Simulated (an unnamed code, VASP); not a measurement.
# TaC: VASP beside the unnamed code

Aim: how closely do two programs agree when they are given the same cell, functional and k mesh? The cell is taken from a series of runs on this material, whose earlier steps may have relaxed, scaled, displaced or heated it; both programs get it as it stands.

Main program and level: unnamed code; plane waves, with VASP 6.6.1 beside it; LDA.

## Step 1: Starting point

Symmetry: Fm-3m, No. 225, cubic system. The conventional cell has a = 4.411 Å, b = 4.411 Å, c = 4.411 Å, α = 90.00°, β = 90.00°, γ = 90.00°. Nearest to Ta lie 6 C at 2.21 Å. Nearest to C lie 6 Ta at 2.21 Å. Farther neighbours are not listed.

As a file:

```xyz
2
Lattice="0.0000 2.2055 2.2055 2.2055 0.0000 2.2055 2.2055 2.2055 0.0000" Properties=species:S:1:pos:R:3 pbc="T T T"
Ta    0.0000    0.0000    0.0000
C     2.2055    2.2055    2.2055
```

## Step 2: VASP: zone-centre phonons, LDA, pair 1

Second derivatives magnify differences that forces hide, and they need a tight electronic threshold.

Lines of VASP's logs that name or quote its potential files are left out.

File INCAR:

```
SYSTEM = TaC
PREC = Accurate
ENCUT = 600
EDIFF = 1E-08
NELM = 120
ISMEAR = 0
SIGMA = 0.1
LREAL = .FALSE.
ALGO = Normal
GGA = CA
NBANDS = 13
LASPH = .TRUE.
LORBIT = 11
LWAVE = .FALSE.
LCHARG = .FALSE.
ISIF = 2
IBRION = 8
GGA_COMPAT = .FALSE.
KPAR = 2
```

File POSCAR:

```
TaC
1.0
    0.0000000000      2.2055232895      2.2055232895
    2.2055232895      0.0000000000      2.2055232895
    2.2055232895      2.2055232895      0.0000000000
Ta C
1 1
Direct
    0.0000000000      0.0000000000      0.0000000000
    0.5000000000      0.5000000000      0.5000000000
```

File KPOINTS:

```
Automatic mesh
0
Gamma
8 8 8
0 0 0
```

PAW data sets: Ta_pv and C (LDA family, release 64).

Started as:

```sh
> mpirun -np 2 vasp_std
```

Numbers of over 12 decimals in the logs are rounded to 6 here.

The log of the run:

```text
[banner, memory and clock lines left out]
running    2 mpi-ranks, on    1 nodes
 distrk:  each k-point on    1 cores,    2 groups
 distr:  one band on    1 cores,    1 groups

 POSCAR found type information on POSCAR TaC
 POSCAR found :  2 types and       2 ions
 LDA part: xc-table for (Slater(with rela. corr.)+CA(PZ))
 , standard interpolation
 POSCAR, INCAR and KPOINTS ok, starting setup
 FFT: planning ... GRIDC
 FFT: planning ... GRID_SOFT
 FFT: planning ... GRID
 WAVECAR not read
 entering main loop
       N       E                     dE             d eps       ncg     rms          rms(c)
DAV:   1     0.861289228356E+02    0.86129E+02   -0.86566E+03   754   0.126E+03
DAV:   2    -0.244124348555E+02   -0.11054E+03   -0.10514E+03   914   0.315E+02
DAV:   3    -0.277269307812E+02   -0.33145E+01   -0.32069E+01   932   0.475E+01
DAV:   4    -0.277610688912E+02   -0.34138E-01   -0.33477E-01   839   0.454E+00
DAV:   5    -0.277612896569E+02   -0.22077E-03   -0.22072E-03   909   0.356E-01    0.258E+01
DAV:   6    -0.243750285624E+02    0.33863E+01   -0.94432E+00   849   0.272E+01    0.952E+00
DAV:   7    -0.243240339485E+02    0.50995E-01   -0.41111E-01   869   0.524E+00    0.617E+00
DAV:   8    -0.242909111105E+02    0.33123E-01   -0.10225E-01   869   0.233E+00    0.107E+00
DAV:   9    -0.242864568167E+02    0.44543E-02   -0.11380E-02   864   0.663E-01    0.113E-01
DAV:  10    -0.242864055954E+02    0.51221E-04   -0.59166E-04   934   0.297E-01    0.387E-02
DAV:  11    -0.242863671702E+02    0.38425E-04   -0.75891E-05   905   0.775E-02    0.705E-03
DAV:  12    -0.242863677777E+02   -0.60750E-06   -0.73638E-06   914   0.237E-02    0.412E-03
DAV:  13    -0.242863676766E+02    0.10110E-06   -0.78684E-08   904   0.269E-03    0.343E-03
DAV:  14    -0.242863676242E+02    0.52399E-07   -0.12761E-07   859   0.242E-03    0.410E-04
DAV:  15    -0.242863676241E+02    0.80490E-10   -0.38924E-09   470   0.505E-04
   1 F= -.24286368E+02 E0= -.24283595E+02  d E =-.554461E-02
 Linear response reoptimize wavefunctions to high precision
DAV:   1    -0.242863676242E+02   -0.82309E-10   -0.75032E-10   562   0.214E-04
 Linear response DOF=           2
 Linear response progress:
  Degree of freedom:   1/  2
       N       E                     dE             d eps       ncg     rms          rms(c)
RMM:   1    -0.139471669582E+00   -0.13947E+00    0.10827E+01  1627   0.259E+01
RMM:   2    -0.168646754114E+00   -0.29175E-01   -0.28877E-02  2417   0.159E+00    0.120E-01
RMM:   3    -0.167657698190E+00    0.98906E-03   -0.13074E-03  2697   0.256E-01    0.586E-02
RMM:   4    -0.166958595120E+00    0.69910E-03   -0.19548E-04  2835   0.106E-01    0.212E-02
RMM:   5    -0.166749534902E+00    0.20906E-03   -0.16246E-05  2910   0.258E-02    0.406E-03
RMM:   6    -0.166742737238E+00    0.67977E-05   -0.25813E-06  2856   0.853E-03    0.101E-03
RMM:   7    -0.166738071756E+00    0.46655E-05   -0.23781E-06  3006   0.275E-03    0.368E-04
RMM:   8    -0.166739694224E+00   -0.16225E-05   -0.50652E-07  3022   0.116E-03    0.913E-05
RMM:   9    -0.166740585097E+00   -0.89087E-06   -0.37903E-07  2896   0.520E-04    0.414E-05
RMM:  10    -0.166740928291E+00   -0.34319E-06   -0.19596E-07  2960   0.273E-04    0.212E-05
RMM:  11    -0.166741218154E+00   -0.28986E-06   -0.17540E-07  2883   0.162E-04    0.442E-06
RMM:  12    -0.166741185465E+00    0.32689E-07   -0.90407E-08  2933   0.877E-05    0.190E-06
RMM:  13    -0.166741187100E+00   -0.16356E-08   -0.63459E-08  2969   0.518E-05    0.247E-06
 first order change of Fermi-energy   0.13827E-03
 force on displaced ion       1 direction 1 : -13.913   0.000   0.000
 Linear response progress:
  Degree of freedom:   2/  2
       N       E                     dE             d eps       ncg     rms          rms(c)
RMM:   1    -0.125107887256E+00   -0.12511E+00    0.23184E-02  3280   0.218E+00
RMM:   2    -0.119831474124E+00    0.52764E-02   -0.33234E-03  2613   0.402E-01    0.161E-01
RMM:   3    -0.120092608626E+00   -0.26113E-03   -0.92850E-04  2286   0.189E-01    0.748E-02
RMM:   4    -0.120972719255E+00   -0.88011E-03   -0.49883E-04  2394   0.133E-01    0.164E-02
RMM:   5    -0.120997649624E+00   -0.24930E-04   -0.19305E-05  2698   0.340E-02    0.342E-03
RMM:   6    -0.121011258238E+00   -0.13609E-04   -0.14580E-06  2690   0.783E-03    0.130E-03
RMM:   7    -0.121001341640E+00    0.99166E-05   -0.21320E-07  2671   0.246E-03    0.221E-04
RMM:   8    -0.121003512169E+00   -0.21705E-05   -0.83005E-08  2806   0.781E-04    0.114E-04
RMM:   9    -0.121002408009E+00    0.11042E-05    0.16298E-08  2714   0.298E-04    0.132E-05
RMM:  10    -0.121002358788E+00    0.49221E-07   -0.18607E-08  3030   0.959E-05    0.879E-06
RMM:  11    -0.121002424902E+00   -0.66113E-07   -0.14430E-08  2882   0.304E-05    0.288E-06
RMM:  12    -0.121002436879E+00   -0.11977E-07   -0.17149E-09  2699   0.121E-05    0.107E-06
RMM:  13    -0.121002435539E+00    0.13395E-08   -0.66031E-09  1947   0.657E-06    0.752E-07
 first order change of Fermi-energy   0.21028E-03
 force on displaced ion       2 direction 1 : -13.918   0.000   0.000
 Linear response finished
```

Parts of OUTCAR (step 2):

```text
ion  position               nearest neighbor table
   1  0.000  0.000  0.000-   2 2.21   2 2.21   2 2.21   2 2.21   2 2.21   2 2.21
   2  0.500  0.500  0.500-   1 2.21   1 2.21   1 2.21   1 2.21   1 2.21   1 2.21

  LATTYP: Found a face centered cubic cell.
 ALAT       =     4.4110465790

 Subroutine GETGRP returns: Found 48 space group operations
 (whereof 48 operations were pure point group operations)

The static configuration has the point symmetry O_h .

 Found     29 irreducible k-points:

   k-points           NKPTS =     29   k-points in BZ     NKDIM =     29   number of bands    NBANDS=     13

   dimension x,y,z NGX =    28 NGY =   28 NGZ =   28
   dimension x,y,z NGXF=    56 NGYF=   56 NGZF=   56

   ENCUT  =  600.0 eV  44.10 Ry    6.64 a.u.   6.23  6.23  6.23*2*pi/ulx,y,z

   NELECT =      15.0000    total number of electrons

 k-points in reciprocal lattice and weights: Automatic mesh
   0.00000000  0.00000000  0.00000000       0.002
   0.12500000  0.00000000  0.00000000       0.016
   0.25000000  0.00000000  0.00000000       0.016
   0.37500000  0.00000000  0.00000000       0.016
   0.50000000  0.00000000  0.00000000       0.008
   0.12500000  0.12500000  0.00000000       0.012
   0.25000000  0.12500000  0.00000000       0.047
   0.37500000  0.12500000  0.00000000       0.047
   0.50000000  0.12500000  0.00000000       0.047
[...]
-0.37500000  0.50000000  0.12500000       0.023
  -0.25000000  0.50000000  0.25000000       0.012

 average (electrostatic) potential at core
       1 -35.2228       2 -50.5836

  Total        0.3347313      0.3347313      0.3347313     -0.0000000      0.0000000     -0.0000000
  in kB       24.9943552     24.9943552     24.9943552     -0.0000000      0.0000000     -0.0000000
  external PRESSURE =      24.9943552 kB  Pullay stress =       0.0000000 kB

  energy-cutoff  :      600.00
  volume of cell :       21.46
      direct lattice vectors                 reciprocal lattice vectors
     0.000000000  2.205523289  2.205523289    -0.226703568  0.226703568  0.226703568
     2.205523289  0.000000000  2.205523289     0.226703568 -0.226703568  0.226703568
     2.205523289  2.205523289  0.000000000     0.226703568  0.226703568 -0.226703568

 POSITION                                       TOTAL-FORCE (eV/Angst)
 -----------------------------------------------------------------------------------
      0.00000      0.00000      0.00000        -0.000000      0.000000     -0.000000
      2.20552      2.20552      2.20552         0.000000     -0.000000      0.000000
 -----------------------------------------------------------------------------------
    total drift:                                0.000000      0.000000      0.000000

 Eigenvectors and eigenvalues of the dynamical matrix
 ----------------------------------------------------

   1 f  =   17.377778 THz   109.187799 2PiTHz  579.660279 cm-1    71.868683 meV
             X         Y         Z           dx          dy          dz
      0.000000  0.000000  0.000000     0.000000    0.249457    0.000000
      2.205523  2.205523  2.205523     0.000000   -0.968386    0.000000

   2 f  =   17.377778 THz   109.187799 2PiTHz  579.660279 cm-1    71.868683 meV
             X         Y         Z           dx          dy          dz
      0.000000  0.000000  0.000000    -0.249457    0.000000    0.000000
      2.205523  2.205523  2.205523     0.968386    0.000000    0.000000

   3 f  =   17.377778 THz   109.187799 2PiTHz  579.660279 cm-1    71.868683 meV
             X         Y         Z           dx          dy          dz
      0.000000  0.000000  0.000000     0.000000    0.000000   -0.249457
      2.205523  2.205523  2.205523     0.000000    0.000000    0.968386

   4 f/i=    0.000638 THz     0.004009 2PiTHz    0.021281 cm-1     0.002638 meV
             X         Y         Z           dx          dy          dz
      0.000000  0.000000  0.000000     0.968386    0.000000    0.000000
      2.205523  2.205523  2.205523     0.249457    0.000000    0.000000

   5 f/i=    0.000638 THz     0.004009 2PiTHz    0.021281 cm-1     0.002638 meV
             X         Y         Z           dx          dy          dz
      0.000000  0.000000  0.000000     0.000000    0.000000    0.968386
      2.205523  2.205523  2.205523     0.000000    0.000000    0.249457

   6 f/i=    0.000638 THz     0.004009 2PiTHz    0.021281 cm-1     0.002638 meV
             X         Y         Z           dx          dy          dz
      0.000000  0.000000  0.000000     0.000000   -0.968386    0.000000
      2.205523  2.205523  2.205523     0.000000   -0.249457    0.000000

 ELASTIC MODULI CONTR FROM IONIC RELAXATION (kBar)
 Direction    XX          YY          ZZ          XY          YZ          ZX
 --------------------------------------------------------------------------------
 XX           0.0000      0.0000      0.0000      0.0000      0.0000      0.0000
 YY           0.0000      0.0000      0.0000      0.0000      0.0000      0.0000
 ZZ           0.0000      0.0000      0.0000      0.0000      0.0000      0.0000
 XY           0.0000      0.0000      0.0000      0.0000      0.0000      0.0000
 YZ           0.0000      0.0000      0.0000      0.0000      0.0000      0.0000
 ZX           0.0000      0.0000      0.0000      0.0000      0.0000      0.0000
 --------------------------------------------------------------------------------
```

This run has no spin polarisation. Its electron count is odd, so without a moment it is a metal by construction.

## Step 3: unnamed code: zone-centre phonons, LDA, pair 1

The unnamed code runs on its default PAW (the set named soft_2) files.

The same cell, functional (in two slightly different forms), mesh and smearing now go to the unnamed code.

File input.yaml:

```yaml
crystal:
  lattice:
    - [0.0, 2.2055232895, 2.2055232895]
    - [2.2055232895, 0.0, 2.2055232895]
    - [2.2055232895, 2.2055232895, 0.0]
  atoms:
    - { symbol: Ta, position: [0.0, 0.0, 0.0] }
    - { symbol: C, position: [0.5, 0.5, 0.5] }
kpoints:
  mp_grid: { grid: [8, 8, 8] }
hamiltonian:
  xc: lda
scf:
  occupations: { method: gaussian, width: 0.1 }
output:
  eigenvalues: true
basis:
  ecutwfc: 260.0
phonons:
  method: dfpt
```

Started as:

```sh
> dft run input.yaml --threads 4 --pin off --max-ram 7168MiB --backend cpu --events-out ev --progress --plain --runs-dir out
```

The log of the run:

```text
Warning: basis.ecutwfc = 260 eV is below the records' recommended 420 eV, and the density's cutoff is lower with it unless basis.ecutrho_ratio is high enough to keep the records' density cutoff: compare with a run at a higher cutoff
Engine: dft, x86_64-unknown-linux-gnu
Pseudopotentials: kind: paw
Pseudopotential: Ta, paw, valence charge 13, recommended cutoff 420 eV (normal), Ta.paw
Pseudopotential: C, paw, valence charge 4, recommended cutoff 420 eV (normal), C.paw
Functional definition: SPW92
  exchange = slater_x
  correlation = pw_c
Crystal: 2 atoms, lattice volume = 21.457 Å³
Basis set: ecut = 260 eV, 181 PW (Γ), exchange–correlation on 36×36×36 points (8 copies of the dense FFT grid, shifted against one another)
Bands: 13, of which v1, the nominal top of the filled ones, is band 9 counted from 1 (8 counted from 0)
Symmetry: 48 space group operations
k-points: 59 of 512 (irreducible under 8 space group operations, time reversal used)
Non-local potential: Ta, projectors of the file, l = 0: 3, l = 1: 2, l = 2: 2, l = 3: 1
Non-local potential: C, projectors of the file, l = 0: 2, l = 1: 2, l = 2: 1
PAW form: soft (Blöchl's): semilocal exchange-correlation on the pseudo side does not see the compensation charge
PAW frozen core: Ta, regenerated for the run's functional, and the local potential with it (the file was generated under x = pbe(κ = 0.804, μ = 0.219515), c = pbe(β = 0.066725))
PAW frozen core: C, regenerated for the run's functional, and the local potential with it (the file was generated under x = pbe(κ = 0.804, μ = 0.219515), c = pbe(β = 0.066725))
PAW one-centre angular grid: Ta, 590 points (default); XC on 64 Gauss nodes
PAW one-centre angular grid: C, 110 points (default); XC on 64 Gauss nodes
Initial density: superposition of atomic densities (neutral atoms: chi_scale 0, normalization atom), corrected by the library's trained network
Initial wavefunctions: pseudopotential atomic-orbital guess
Functional: x = slater, c = lda
SCF iter   1: F=—  HF=-9926.478825 eV  |F-HF|=—  |Δ(HF+E_count)|=         —  Δρ=1.91e-2  dr2=6.42e-2  ethr=1.77e-3  ⟨swp⟩=5.0  Hψ=8301  notcnv=0  defer=36
automatic band count: the SCF goes on with 17 bands, as 13 were too few: they end inside the smearing window of the response
preconditioner: auto → none  [insulator: Δε(μ)=0.423 eV  Ē_g=14.958 eV  σ=0.100 eV  W_gap=0.83  n_scr=8 (ndim 8)  ℏωp=24.0 eV  f_vac=0.000  D(μ)=1.16/eV (n_scr^D=14)  ε∞_Penn≈3.6]
SCF iter   2: F=—  HF=-9926.467184 eV  |F-HF|=—  |Δ(HF+E_count)|=   1.16e-2  Δρ=9.51e-3  dr2=1.67e-2  ethr=3.78e-4  ⟨swp⟩=1.0  Hψ=1475  notcnv=0  defer=56
SCF iter   3: F=—  HF=-9926.463480 eV  |F-HF|=—  |Δ(HF+E_count)|=   3.70e-3  Δρ=6.34e-4  dr2=6.29e-5  ethr=9.83e-5  ⟨swp⟩=1.9  Hψ=1008  notcnv=0  defer=56
SCF iter   4: F=—  HF=-9926.463451 eV  |F-HF|=—  |Δ(HF+E_count)|=   2.86e-5  Δρ=1.16e-4  dr2=2.44e-6  ethr=3.70e-7  ⟨swp⟩=2.0  Hψ=1075  notcnv=0  defer=56
SCF iter   5: F=—  HF=-9926.463453 eV  |F-HF|=—  |Δ(HF+E_count)|=   1.80e-6  Δρ=1.63e-5  dr2=1.08e-8  ethr=1.44e-8  ⟨swp⟩=2.3  Hψ=1062  notcnv=0  defer=56
SCF iter   6: F=—  HF=-9926.463452 eV  |F-HF|=—  |Δ(HF+E_count)|=   6.52e-7  Δρ=1.20e-6  dr2=3.16e-10  ethr=6.38e-11  ⟨swp⟩=2.2  Hψ=1235  notcnv=0  defer=56
SCF iter   7: F=-9926.463452 eV  HF=-9926.463452 eV  |F-HF|=3.64e-12  |Δ(HF+E_count)|=  6.18e-11  Δρ=7.54e-8  dr2=1.03e-12  ethr=1.00e-12  ⟨swp⟩=9.0  Hψ=4350  notcnv=0
SCF 1 converged in 7 iterations: F = -9926.463452 eV  dr2 = 1.03e-12
  greatest PAW one-centre occupation: 0.999 electrons in one spin orbital (limit 2), on the Ta atom at site 0 (counted from 0), in its partial waves of l = 0
DFPT response loops at Γ: preconditioner auto → Kerker (q_TF=auto, 2.624 Å⁻¹) (partly filled bands, converged f_vac=0.000); β = 1.00, the filter's whole step (`scf.mixing.beta` (0.50) is not read by the response loops under this deck's `scf.mixing.preconditioner`; to damp them name `kerker` or `kerker_dos`, under which they read `scf.mixing.beta`, and type it under 1.00, their step now; both keys bind the ground state too); Broyden in place of MSR1
SCF converged after 7 iterations
Free energy (F): -9926.463452 eV
Harris-Foulkes:  -9926.463452 eV  (|F-HF|=3.64e-12)
Internal energy: -9926.457997 eV  (E = F + TS)
E sigma→0 (E₀):  -9926.460725 eV
Entropy (-TS):   -0.005455 eV (-2.727 meV/atom)
Fermi energy:    20.551232 eV
--- Per-component energies (eV) ---
  E_band       = -58.868796
  E_kinetic    = 459.745113
  E_local      = -539.258070  (includes V_loc(G=0)·N_el)
  E_nonlocal   = 46.398176
  E_hartree    = 183.301895
  E_xc         = -267.175725
  E_vxc        = -266.811394  (∫ρ·V_xc dr)
  E_paw        = -8240.355725  (= ΣΔE_a)
  E_vpaw       = -125.547583  (= ΣTr[D̂ρ^β])
  E_aug_tail   = 0.001177  (compensation charges beyond the density's cutoff)
  E_ewald      = -1569.436573
  E_core_change = 0.321735  (= ΣΔE_core)
  E_smearing   = -0.005455  (= −TS)
  E_closure    = -0.000000  (closes the sum)
  Σ components = -9926.463452   (vs F -9926.463452, Δ=0.00e0)
--- Band table (eV; the first three rows and the last of 59) ---
  k-point 0: bands = [... 5 lower, 18.9141, 18.9141, 18.9141, 19.9746, 19.9746, 19.9746, 20.9968, 20.9968, ... 4 higher]
  k-point 1: bands = [... 5 lower, 17.3091, 17.8443, 17.8443, 19.6197, 19.6197, 20.6777, 23.3059, 23.3059, ... 4 higher]
  k-point 2: bands = [... 5 lower, 15.0327, 16.1458, 16.1458, 20.7459, 20.7459, 21.4066, 26.3500, 26.3500, ... 4 higher]
  k-point 58: bands = [... 5 lower, 14.9466, 15.3095, 15.3095, 22.0060, 22.0060, 24.5779, 25.5029, 27.0567, ... 4 higher]
--- Phonons (Γ-DFPT): 2 representative perturbations + reference, on 59 of 512 k-points (Σ response iterations 6) ---
  k mesh reduced under 8 symmetry operations, with k and −k counted as one. Each operation leaves every solved perturbation unchanged. A smaller set is not used because it would not reduce the number of displacements times k-points to solve
  ASR residual: 5.960e-5 → 0.000e0 eV/Å²; symmetrization residual: 1.222e-7 eV/Å²
  ASR residual per site (eV/Å²): 5.76e-8 5.96e-5
  Γ frequencies (cm⁻¹): 0.00 0.00 0.00 568.52 568.52 568.52
  non-analytic LO–TO correction: not included (Born effective charges unavailable; polar crystals: no LO–TO splitting at Γ)
```

It took 1.4 s on 4 threads of Intel Xeon Platinum 8375C at 2.90GHz (Ice Lake), shared host; peak memory 0.39 GiB.

The column dr2 measures how far the density is from self-consistency, as an energy; F and HF (Harris–Foulkes) agree once it is small.

[end of part 1 of 2]

[Lines on the potential files, build, host, timing and source positions are cut from VASP's logs without a mark.]

[Logs are printed without paths, hosts, clocks, repeated set-up lines and the standing remarks that a program may print on its own settings, such as how far it seeks lower states.]

[Hosts, paths, dates, database ids (printed as entryN), source tags and the programs' standing remarks are cut or masked in the printed files.]

[VASP runs that did not converge can be left out without a line of their own.]
